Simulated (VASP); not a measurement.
# LaHg2 (P-3m1) in VASP: single point with PBEsol

Aim: the single point of LaHg2 with PBEsol.

All numbers are computed with VASP 6.6.1; they aren't measurements. Logs are shortened: lines on timing, memory, paths and dates and some standing lists are left out, and cuts for length are marked.

**1. The cell of the first run**

The structure is trigonal, space group P-3m1 (No. 164). Conventional cell: a = 4.960 Å, b = 4.960 Å, c = 3.650 Å, α = 90.00°, β = 90.00°, γ = 120.00°. La (site symmetry -3m) has 12 Hg at 3.30 to 3.50 Å and 2 La at 3.65 Å within 4.3 Å. Hg (site symmetry 3m) has 5 Hg at 2.89 to 3.65 Å and 6 La at 3.30 to 3.50 Å within 3.8 Å.

**2. Single point, PBEsol**

File INCAR:

```
PREC = Accurate
ENCUT = 500
EDIFF = 1E-6
ISMEAR = -1
SIGMA = 0.1
LREAL = F
LASPH = T
NELM = 200
ALGO = Normal
ISIF = 2
LWAVE = F
LCHARG = T
GGA = PS
LELF = T
LVHAR = T
NBANDS = 32
GGA_COMPAT = F
LMAXMIX = 6
```

File KPOINTS:

```
regular mesh
0
Gamma
  6 6 6
```

File POSCAR:

```
LaHg2
1.0
    4.9600000000      0.0000000000      0.0000000000
   -2.4800000000      4.2954860000      0.0000000000
    0.0000000000      0.0000000000      3.6500000000
La Hg
1 2
Direct
    0.0000000000      0.0000000000      0.0000000000
    0.3333333333      0.6666666667      0.4500000000
    0.6666666667      0.3333333333      0.5500000000
```

Potentials or basis: VASP PAW PBE potentials, release 64 (La, Hg_sv_GW).

The run is started by

```
cat potpaw_PBE.64/La/POTCAR potpaw_PBE.64/Hg_sv_GW/POTCAR > POTCAR
mpirun -np 1 vasp_std > vasp.out
```

OUTCAR:

```text
PREC = Accurate
   ENCUT = 500
   EDIFF = 1E-6
   ISMEAR = -1
   LREAL = F
   LASPH = T
   NELM = 200
   ISIF = 2
   GGA = PS

 ion  position               nearest neighbor table
   1  0.000  0.000  0.000-   2 3.30   3 3.30   3 3.30   2 3.30   3 3.30   2 3.30
   2  0.333  0.667  0.450-   3 2.89   3 2.89   3 2.89   1 3.30   1 3.30   1 3.30
   3  0.667  0.333  0.550-   2 2.89   2 2.89   2 2.89   1 3.30   1 3.30   1 3.30

  LATTYP: Found a hexagonal cell.
 ALAT       =     4.9600000000
 C/A-ratio  =     0.7358870968

  Lattice vectors:

 A1 = (   4.9600000000,   0.0000000000,   0.0000000000)
 A2 = (  -2.4800000000,   4.2954860000,   0.0000000000)
 A3 = (   0.0000000000,   0.0000000000,   3.6500000000)

Analysis of symmetry for initial positions (statically):
=====================================================================
 Subroutine PRICEL returns:
 Original cell was already a primitive cell.

 Routine SETGRP: Setting up the symmetry group for a
 hexagonal supercell.

 Subroutine GETGRP returns: Found 12 space group operations
 (whereof 12 operations were pure point group operations)
 out of a pool of 24 trial point group operations.

The static configuration has the point symmetry D_3d.

Analysis of symmetry for dynamics (positions and initial velocities):
=====================================================================
 Subroutine PRICEL returns:
 Original cell was already a primitive cell.

 Routine SETGRP: Setting up the symmetry group for a
 hexagonal supercell.

 Subroutine GETGRP returns: Found 12 space group operations
 (whereof 12 operations were pure point group operations)
 out of a pool of 24 trial point group operations.

The dynamic configuration has the point symmetry D_3d.

 Subroutine INISYM returns: Found 12 space group operations
 (whereof 12 operations are pure point group operations),
 and found     1 'primitive' translations

----------------------------------------------------------------------------------------

                                     Primitive cell

  volume of cell :      77.7655

  direct lattice vectors                    reciprocal lattice vectors
     4.960000000  0.000000000  0.000000000     0.201612903  0.116401264  0.000000000
    -2.480000000  4.295486000  0.000000000     0.000000000  0.232802528  0.000000000
     0.000000000  0.000000000  3.650000000     0.000000000  0.000000000  0.273972603

  length of vectors
     4.960000000  4.959999998  3.650000000     0.232802528  0.232802528  0.273972603

  position of ions in fractional coordinates (direct lattice)
     0.000000000  0.000000000  0.000000000
     0.333333333  0.666666667  0.450000000
     0.666666667  0.333333333  0.550000000

  ion indices of the primitive-cell ions
   primitive index   ion index
                 1           1
                 2           2
                 3           3

----------------------------------------------------------------------------------------

 KPOINTS: regular mesh

Automatic generation of k-mesh.
 Grid dimensions read from file:
 generate k-points for:    6    6    6

 Generating k-lattice:

  Cartesian coordinates                     Fractional coordinates (reciprocal lattice)
     0.033602151  0.019400211  0.000000000     0.166666667  0.000000000  0.000000000
     0.000000000  0.038800421  0.000000000     0.000000000  0.166666667  0.000000000
     0.000000000  0.000000000  0.045662100     0.000000000  0.000000000  0.166666667

  Length of vectors
     0.038800421  0.038800421  0.045662100

  Shift w.r.t. Gamma in fractional coordinates (k-lattice)
     0.000000000  0.000000000  0.000000000

 Subroutine IBZKPT returns following result:
 ===========================================

 Found     34 irreducible k-points:

 Following reciprocal coordinates:
            Coordinates               Weight
  0.000000  0.000000  0.000000      1.000000
  0.166667  0.000000  0.000000      6.000000
  0.333333  0.000000  0.000000      6.000000
  0.500000  0.000000  0.000000      3.000000
  0.166667  0.166667  0.000000      6.000000
  0.333333  0.166667  0.000000     12.000000
[... 16 lines left out ...]
  0.500000  0.000000  0.333333      6.000000
  0.166667  0.166667  0.333333     12.000000
 [... further k-points ...]
   k-points           NKPTS =     34   k-points in BZ     NKDIM =     34   number of bands    NBANDS=     32
   number of dos      NEDOS =    301   number of ions     NIONS =      3
   total plane-waves  NPLWV =  36288
   dimension x,y,z NGX =    36 NGY =   36 NGZ =   28
   dimension x,y,z NGXF=    72 NGYF=   72 NGZF=   56
   ions per type =               1   2
   NGX,Y,Z   is equivalent  to a cutoff of  12.07, 12.07, 12.75 a.u.
   NGXF,Y,Z  is equivalent  to a cutoff of  24.13, 24.13, 25.51 a.u.
 SYSTEM =  unknown system
   PREC   = accura    normal or accurate (medium, high low for compatibility)
   ISTART =      0    job   : 0-new  1-cont  2-samecut
   ICHARG =      2    charge: 1-file 2-atom 10-const
   ISPIN  =      1    spin polarized calculation?
   LNONCOLLINEAR =      F non collinear calculations
   LSORBIT =      F    spin-orbit coupling
   LASPH  =      T    aspherical Exc in radial PAW
   ENCUT  =  500.0 eV  36.75 Ry    6.06 a.u.   9.04  9.04  6.65*2*pi/ulx,y,z
   NELM   =    200;   NELMIN=  2; NELMDL= -5     # of ELM steps
   EDIFF  = 0.1E-05   stopping-criterion for ELM
   LREAL  =      F    real-space projection
   EDIFFG = 0.1E-04   stopping-criterion for IOM
   NSW    =      0    number of steps for IOM
   IBRION =     -1    ionic relax: 0-MD 1-quasi-New 2-CG
   NFREE  =      0    steps in history (QN), initial steepest desc. (CG)
   ISIF   =      2    stress and relaxation
   ISYM   =      2    0-nonsym 1-usesym 2-fastsym
   POTIM  = 0.5000    time-step for ionic-motion
   TEBEG  =    0.0;   TEEND  =   0.0 temperature during run
   PSTRESS=    0.0 pullay stress
   NELECT =      51.0000    total number of electrons
   NUPDOWN=      -1.0000    fix difference up-down
   EMIN   =  10.00;   EMAX   =-10.00  energy-range for DOS
   EFERMI =   0.00;   METHOD = LEGACY
   ISMEAR =    -1;   SIGMA  =   0.10  broadening in eV -4-tet -1-fermi 0-gaus
   EFERMI_NEDOS =   21; number of points for ismear=-14 and -15
   IALGO  =     38    algorithm
   IMIX   =      4    mixing-type and parameters
     AMIX     =   0.40;   BMIX     =  1.00
     AMIX_MAG =   1.60;   BMIX_MAG =  1.00
  volume/ion in A,a.u.               =      25.92       174.93
  Fermi-wavevector in a.u.,A,eV,Ry     =   1.422337  2.687828 27.525177  2.023043
  Thomas-Fermi vector in A             =   2.543052
   LORBIT       =      0    0 simple, 1 ext, 2 COOP (PROOUT), +10 PAW based schemes
   GGA     = PS    functional components
   LHFCALC =     F    Hartree Fock is set to
   AEXX    =    0.0000 exact exchange contribution
   IVDW    =     0    specifies the selected vdW correction
   LEPSILON=     F    determine dielectric tensor
   LRPA    =     F    only Hartree local field effects (RPA)
 non-spin polarized calculation
  energy-cutoff  :      500.00
  volume of cell :       77.77
 maximum number of plane-waves:      1998
   NGX = 19   NGY = 19   NGZ = 13

 number of electron      50.9999981 magnetization

 Free energy of the ion-electron system (eV)
  ---------------------------------------------------
  ext. energy  EPLUGINS =         0.00000000
  ---------------------------------------------------
  free energy    TOTEN  =        -8.25410095 eV

  energy without entropy =       -8.18179617  energy(sigma->0) =       -8.21794856

 E-fermi :   7.7318     XC(G=0): -11.1252

 val. band max:        7.7246654433   @ k =   0.1667   0.0000   0.3333
 cond. band min:       7.7383453549   @ k =   0.1667   0.1667   0.0000
 fundamental gap:      0.0136799116
 Fermi energy:         7.7318278926

 k-point     1 :       0.0000    0.0000    0.0000
  band No.  band energies     occupation
      1    -107.8012      2.00000
      2    -107.7976      2.00000
      3     -56.0976      2.00000
      4     -56.0976      2.00000
      5     -56.0546      2.00000
      6     -56.0476      2.00000
[... 24 lines left out ...]
     31       9.6417      0.00000
     32       9.6824      0.00000

 k-point     2 :       0.1667    0.0000    0.0000
  band No.  band energies     occupation
      1    -107.8011      2.00000
      2    -107.7978      2.00000
      3     -56.0985      2.00000
      4     -56.0953      2.00000
      5     -56.0543      2.00000
      6     -56.0507      2.00000
[... 24 lines left out ...]
     31       9.6478      0.00000
     32       9.6620      0.00000

 k-point     3 :       0.3333    0.0000    0.0000
  band No.  band energies     occupation
      1    -107.8005      2.00000
      2    -107.7984      2.00000
      3     -56.1002      2.00000
      4     -56.0890      2.00000
      5     -56.0573      2.00000
      6     -56.0529      2.00000
[... 24 lines left out ...]
     31       9.6674      0.00000
     32       9.6727      0.00000

 k-point     4 :       0.5000    0.0000    0.0000
  band No.  band energies     occupation
      1    -107.8001      2.00000
      2    -107.7989      2.00000
      3     -56.1009      2.00000
      4     -56.0845      2.00000
      5     -56.0622      2.00000
      6     -56.0518      2.00000
[... 24 lines left out ...]
     31       9.6689      0.00000
     32       9.7050      0.00000

 k-point     5 :       0.1667    0.1667    0.0000
  band No.  band energies     occupation
      1    -107.8006      2.00000
      2    -107.7982      2.00000
      3     -56.1001      2.00000
      4     -56.0902      2.00000
      5     -56.0557      2.00000
      6     -56.0532      2.00000
[... 584 lines left out ...]
     31       9.5849      0.00000
     32       9.6321      0.00000

 k-point    22 :       0.0000    0.3333    0.3333
  band No.  band energies     occupation
      1    -107.8005      2.00000
      2    -107.7984      2.00000
      3     -56.1000      2.00000
      4     -56.0889      2.00000
      5     -56.0578      2.00000
      6     -56.0551      2.00000
[... 24 lines left out ...]
     31       9.5680      0.00000
     32       9.6548      0.00000

 k-point    23 :       0.5000    0.0000    0.3333
  band No.  band energies     occupation
      1    -107.8000      2.00000
      2    -107.7988      2.00000
      3     -56.1007      2.00000
      4     -56.0842      2.00000
      5     -56.0623      2.00000
      6     -56.0537      2.00000
[... 24 lines left out ...]
     31       9.5517      0.00000
     32       9.6341      0.00000

 k-point    24 :       0.1667    0.1667    0.3333
  band No.  band energies     occupation
      1    -107.8006      2.00000
      2    -107.7982      2.00000
      3     -56.0999      2.00000
      4     -56.0902      2.00000
      5     -56.0564      2.00000
      6     -56.0554      2.00000
[... 24 lines left out ...]
     31       9.5855      0.00000
     32       9.6479      0.00000

 [... further k-points ...]
[... 5 lines left out ...]
  --------------------------------------------------------------------------------------
  -------------------------------------------------------------------------------------
  Total       -0.4648018     -0.4648018     -1.2419513      0.0000000      0.0000000     -0.0000000
  in kB       -9.5761621     -9.5761621    -25.5875253      0.0000000      0.0000000     -0.0000000
  external PRESSURE =     -14.9132832 kB  Pullay stress =       0.0000000 kB

 VOLUME and BASIS-vectors are now :
 -----------------------------------------------------------------------------
  energy-cutoff  :      500.00
  volume of cell :       77.77
      direct lattice vectors                 reciprocal lattice vectors
     4.960000000  0.000000000  0.000000000     0.201612903  0.116401264  0.000000000
    -2.480000000  4.295486000  0.000000000     0.000000000  0.232802528  0.000000000
     0.000000000  0.000000000  3.650000000     0.000000000  0.000000000  0.273972603

 POSITION                                       TOTAL-FORCE (eV/Angst)
 -----------------------------------------------------------------------------------
      0.00000      0.00000      0.00000         0.000000      0.000000      0.000000
     -0.00000      2.86366      1.64250        -0.000000     -0.000000      0.277353
      2.48000      1.43183      2.00750         0.000000      0.000000     -0.277353
 -----------------------------------------------------------------------------------
    total drift:                               -0.000000      0.000000     -0.000000

  FREE ENERGIE OF THE ION-ELECTRON SYSTEM (eV)
  ---------------------------------------------------
  free  energy   TOTEN  =        -8.2541009492 eV

  energy  without entropy=       -8.1817961711  energy(sigma->0) =       -8.21794856
```

It took 1.8 min on 1 thread of Intel Xeon Platinum 8488C (Sapphire Rapids), shared host; peak memory 0.24 GiB.

What came out:

| Property | Result |
| --- | --- |
| Free energy | -8.2541 eV |
| Pressure | -1.5 GPa |
| Largest force | 0.277 eV/Å |
| Band gap on the k mesh | zero (an odd number of electrons rules out a gap without spin polarisation) |

Forces in eV/Å, atoms in the order of the input:
```
La   0.000  0.000  0.000
Hg   0.000  0.000  0.277
Hg   0.000  0.000 -0.277
```

Caveat: the PAW data sets were made with another functional, which shifts forces and pressure a little; spin-orbit coupling is left out, which moves the levels of the heavy elements.
